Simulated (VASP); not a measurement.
# HfO2 (Fm-3m) in VASP: vibrations by perturbation theory with LDA

Aim: the vibrations by perturbation theory of HfO2 with LDA.

Everything below comes from runs of VASP 6.6.1. Logs are shortened: lines on timing, memory, paths and dates and some standing lists are left out, and cuts for length are marked.

## 1. The cell of the first run

Symmetry: Fm-3m, No. 225, cubic system. The conventional cell has a = 5.002 Å, b = 5.002 Å, c = 5.002 Å, α = 90.00°, β = 90.00°, γ = 90.00°. Within 2.9 Å of Hf (site symmetry m-3m) lie 8 O at 2.17 Å. O (site symmetry -43m) has 4 Hf at 2.17 Å and 6 O at 2.50 Å within 2.9 Å.

## 2. Vibrations by perturbation theory, LDA

INCAR reads:

```
ALGO     = Normal         # electronic algorithm
EDIFF    = 1E-8           # SCF threshold, eV
ENCUT    = 520            # plane-wave cutoff, eV
IBRION   = 8              # ionic algorithm
ISIF     = 2              # what is computed and relaxed
ISMEAR   = 0              # smearing method
LASPH    = T              # aspherical terms in the spheres
LCHARG   = F              # write CHGCAR
LREAL    = F              # projectors in reciprocal space
LWAVE    = F              # write WAVECAR
NELM     = 100            # most SCF steps
NSW      = 1              # ionic steps
PREC     = Accurate       # precision mode
SIGMA    = 0.05           # smearing width, eV
```

KPOINTS reads:

```
k-points
0
Gamma
  8 8 8
```

POSCAR reads:

```
HfO2
1.0
    0.0000000000      2.5008001766      2.5008001766
    2.5008001766      0.0000000000      2.5008001766
    2.5008001766      2.5008001766      0.0000000000
Hf O
1 2
Direct
    0.0000000000      0.0000000000      0.0000000000
    0.2500000000      0.2500000000      0.2500000000
    0.7500000000      0.7500000000      0.7500000000
```

Potentials or basis: VASP PAW LDA potentials, release 64 (Hf_pv, O).

Run with:

```console
$ cat potpaw_LDA.64/Hf_pv/POTCAR potpaw_LDA.64/O/POTCAR > POTCAR
$ mpirun -np 1 vasp_std > vasp.out
```

OUTCAR:

```text
EDIFF = 1E-8
   ENCUT = 520
   IBRION = 8
   ISIF = 2
   ISMEAR = 0
   LASPH = T
   LREAL = F
   NELM = 100
   NSW = 1
   PREC = Accurate

 ion  position               nearest neighbor table
   1  0.000  0.000  0.000-   3 2.17   3 2.17   3 2.17   2 2.17   2 2.17   2 2.17   3 2.17   2 2.17

   2  0.250  0.250  0.250-   1 2.17   1 2.17   1 2.17   1 2.17
   3  0.750  0.750  0.750-   1 2.17   1 2.17   1 2.17   1 2.17

  LATTYP: Found a face centered cubic cell.
 ALAT       =     5.0016003532

  Lattice vectors:

 A1 = (   0.0000000000,   2.5008001766,   2.5008001766)
 A2 = (   2.5008001766,   0.0000000000,   2.5008001766)
 A3 = (   2.5008001766,   2.5008001766,   0.0000000000)

Analysis of symmetry for initial positions (statically):
=====================================================================
 Subroutine PRICEL returns:
 Original cell was already a primitive cell.

 Routine SETGRP: Setting up the symmetry group for a
 face centered cubic supercell.

 Subroutine GETGRP returns: Found 48 space group operations
 (whereof 48 operations were pure point group operations)
 out of a pool of 48 trial point group operations.

The static configuration has the point symmetry O_h .

Analysis of symmetry for dynamics (positions and initial velocities):
=====================================================================
 Subroutine PRICEL returns:
 Original cell was already a primitive cell.

 Routine SETGRP: Setting up the symmetry group for a
 face centered cubic supercell.

 Subroutine GETGRP returns: Found 48 space group operations
 (whereof 48 operations were pure point group operations)
 out of a pool of 48 trial point group operations.

The dynamic configuration has the point symmetry O_h .

 Subroutine INISYM returns: Found 48 space group operations
 (whereof 48 operations are pure point group operations),
 and found     1 'primitive' translations

----------------------------------------------------------------------------------------

                                     Primitive cell

  volume of cell :      31.2800

  direct lattice vectors                    reciprocal lattice vectors
     0.000000000  2.500800177  2.500800177    -0.199936006  0.199936006  0.199936006
     2.500800177  0.000000000  2.500800177     0.199936006 -0.199936006  0.199936006
     2.500800177  2.500800177  0.000000000     0.199936006  0.199936006 -0.199936006

  length of vectors
     3.536665527  3.536665527  3.536665527     0.346299321  0.346299321  0.346299321

  position of ions in fractional coordinates (direct lattice)
     0.000000000  0.000000000  0.000000000
     0.250000000  0.250000000  0.250000000
     0.750000000  0.750000000  0.750000000

  ion indices of the primitive-cell ions
   primitive index   ion index
                 1           1
                 2           2
                 3           3

----------------------------------------------------------------------------------------

 KPOINTS: k-points

Automatic generation of k-mesh.
 Grid dimensions read from file:
 generate k-points for:    8    8    8

 Generating k-lattice:

  Cartesian coordinates                     Fractional coordinates (reciprocal lattice)
    -0.024992001  0.024992001  0.024992001     0.125000000  0.000000000  0.000000000
     0.024992001 -0.024992001  0.024992001     0.000000000  0.125000000  0.000000000
     0.024992001  0.024992001 -0.024992001     0.000000000  0.000000000  0.125000000

  Length of vectors
     0.043287415  0.043287415  0.043287415
[... 104 lines left out ...]

 E-fermi :   4.6548     XC(G=0): -12.5267

 val. band max:        4.4170921082   @ k =   0.5000   0.5000   0.0000
 cond. band min:       8.1180541920   @ k =   0.5000   0.5000   0.0000
 fundamental gap:      3.7009620838
 Fermi energy:         4.6548453174

 k-point     1 :       0.0000    0.0000    0.0000
  band No.  band energies     occupation
      1     -24.8969      2.00000
      2     -24.8969      2.00000
      3     -24.8969      2.00000
      4     -14.3181      2.00000
      5     -10.9444      2.00000
      6      -1.2473      2.00000
      7      -1.2473      2.00000
      8      -1.2473      2.00000
      9       3.7844      2.00000
     10       3.7844      2.00000
     11       3.7844      2.00000
     12       8.1921      0.00000
     13       8.1921      0.00000
     14      10.4342      0.00000
[... 401 lines left out ...]
      2     -25.1148      2.00000
      3     -24.9938      2.00000
      4     -12.5520      2.00000
      5     -11.8847      2.00000
      6      -0.6900      2.00000
      7      -0.2628      2.00000
      8       0.6963      2.00000
      9       2.1126      2.00000
     10       2.9944      2.00000
     11       3.1295      2.00000
     12       8.9854      0.00000
     13       9.4287      0.00000
     14      11.7387      0.00000
     15      12.7934      0.00000

 [... further k-points ...]

------------------------ aborting loop because EDIFF is reached ----------------------------------------

  FORCE on cell =-STRESS in cart. coord.  units (eV):
  Direction    XX          YY          ZZ          XY          YZ          ZX
  --------------------------------------------------------------------------------------
  -------------------------------------------------------------------------------------
  Total       -0.6465064     -0.6465064     -0.6465064      0.0000000      0.0000000     -0.0000000
  in kB      -33.1143662    -33.1143662    -33.1143662      0.0000000      0.0000000     -0.0000000
  external PRESSURE =     -33.1143662 kB  Pullay stress =       0.0000000 kB

 VOLUME and BASIS-vectors are now :
 -----------------------------------------------------------------------------
  energy-cutoff  :      520.00
  volume of cell :       31.28
      direct lattice vectors                 reciprocal lattice vectors
     0.000000000  2.500800177  2.500800177    -0.199936006  0.199936006  0.199936006
     2.500800177  0.000000000  2.500800177     0.199936006 -0.199936006  0.199936006
     2.500800177  2.500800177  0.000000000     0.199936006  0.199936006 -0.199936006

 POSITION                                       TOTAL-FORCE (eV/Angst)
 -----------------------------------------------------------------------------------
      0.00000      0.00000      0.00000        -0.000000      0.000000      0.000000
      1.25040      1.25040      1.25040         0.000000     -0.000000     -0.000000
      3.75120      3.75120      3.75120        -0.000000     -0.000000      0.000000
 -----------------------------------------------------------------------------------
    total drift:                                0.000000      0.000000      0.000000

  FREE ENERGIE OF THE ION-ELECTRON SYSTEM (eV)
  ---------------------------------------------------
  free  energy   TOTEN  =       -33.0676209941 eV

  energy  without entropy=      -33.0676209941  energy(sigma->0) =      -33.06762099

[... ionic steps 2 to 3 ...]

--------------------------------------- Ionic step        4  -------------------------------------------

------------------------ aborting loop because EDIFF is reached ----------------------------------------

[... ionic steps 5 to 6 ...]

--------------------------------------- Ionic step        7  -------------------------------------------

 Free energy of the ion-electron system (eV)
  ---------------------------------------------------
  ---------------------------------------------------
  free energy    TOTEN  =        -0.36085621 eV

  energy without entropy =       -0.36085621

------------------------ aborting loop because EDIFF is reached ----------------------------------------

 INTERNAL STRAIN TENSOR  FOR ION    2  DIRECTION 1   (eV/Angst):
 -----------------------------------------------------------------------------
    -0.00142  0.00000  0.00000
     0.00000  0.00085 -8.16013
     0.00000 -8.16013  0.00085

 INTERNAL STRAIN TENSOR FOR ION    3 for displacements in x,y,z  (eV/Angst):
          X           Y           Z          XY          YZ          ZX
  --------------------------------------------------------------------------------
  x    -0.00000     0.00000     0.00000     0.00000     8.16013     0.00000
  y     0.00000    -0.00000     0.00000     0.00000     0.00000     8.16013
  z     0.00000     0.00000    -0.00000     8.16013     0.00000     0.00000

 SECOND DERIVATIVES (NOT SYMMETRIZED)
 ------------------------------------
               1X          1Y          1Z          2X          2Y          2Z          3X          3Y          3Z
  1X    -6.090870    0.000000    0.000000    3.045435    0.000000    0.000000    3.045435    0.000000    0.000000
  1Y     0.000000   -6.090870    0.000000    0.000000    3.045435    0.000000    0.000000    3.045435    0.000000
  1Z     0.000000    0.000000   -6.090870    0.000000    0.000000    3.045435    0.000000    0.000000    3.045435
  2X     3.039597   -0.000000   -0.000000  -11.913218    0.000000    0.000000    8.873621    0.000000    0.000000
  2Y    -0.000000    3.039597    0.000000    0.000000  -11.913218    0.000000    0.000000    8.873621    0.000000
  2Z    -0.000000    0.000000    3.039597    0.000000    0.000000  -11.913218    0.000000    0.000000    8.873621
  3X     3.039597   -0.000000   -0.000000    8.873621    0.000000    0.000000  -11.913218    0.000000    0.000000
  3Y    -0.000000    3.039597    0.000000    0.000000    8.873621    0.000000    0.000000  -11.913218    0.000000
  3Z    -0.000000    0.000000    3.039597    0.000000    0.000000    8.873621    0.000000    0.000000  -11.913218

 Eigenvectors and eigenvalues of the dynamical matrix
 ----------------------------------------------------

   1 f  =   17.819067 THz   111.960500 2PiTHz  594.380097 cm-1    73.693707 meV
             X         Y         Z           dx          dy          dz
      0.000000  0.000000  0.000000    -0.000000    0.000000    0.000000
      1.250400  1.250400  1.250400    -0.706182    0.036152   -0.000000
      3.751200  3.751200  3.751200     0.706182   -0.036152   -0.000000
[... 43 lines left out ...]
   9 f/i=    0.002551 THz     0.016029 2PiTHz    0.085096 cm-1     0.010550 meV
             X         Y         Z           dx          dy          dz
      0.000000  0.000000  0.000000     0.005432   -0.016292    0.920560
      1.250400  1.250400  1.250400     0.001628   -0.004883    0.275881
      3.751200  3.751200  3.751200     0.001628   -0.004883    0.275881

--------------------------------------------------------------------------------------------------------

 ELASTIC MODULI CONTR FROM IONIC RELAXATION (kBar)
 Direction    XX          YY          ZZ          XY          YZ          ZX
 --------------------------------------------------------------------------------
 XX          -0.0000     -0.0000     -0.0000      0.0000      0.0000      0.0000
 YY          -0.0000     -0.0000     -0.0000      0.0000      0.0000      0.0000
 ZZ          -0.0000     -0.0000     -0.0000      0.0000      0.0000      0.0000
 XY           0.0000      0.0000      0.0000   -328.1549     -0.0000     -0.0000
 YZ           0.0000      0.0000      0.0000     -0.0000   -328.1549     -0.0000
 ZX           0.0000      0.0000      0.0000     -0.0000     -0.0000   -328.1549
 --------------------------------------------------------------------------------
```

Wall time 67 s (1 thread of Intel Xeon 6975P-C (Granite Rapids), shared host); peak memory 0.23 GiB.

What came out:

- Highest phonon frequency at Γ, LO-TO splitting left out: 594 cm⁻¹

Phonon frequencies in cm⁻¹ (negative: imaginary):
```
              q point                    frequencies
(0.000, 0.000, 0.000)  0 0 0 247 247 247 594 594 594
```

Caveat: the cell stands under pressure or tension, which shifts response properties; spin-orbit coupling is left out, which moves the levels of the heavy elements.
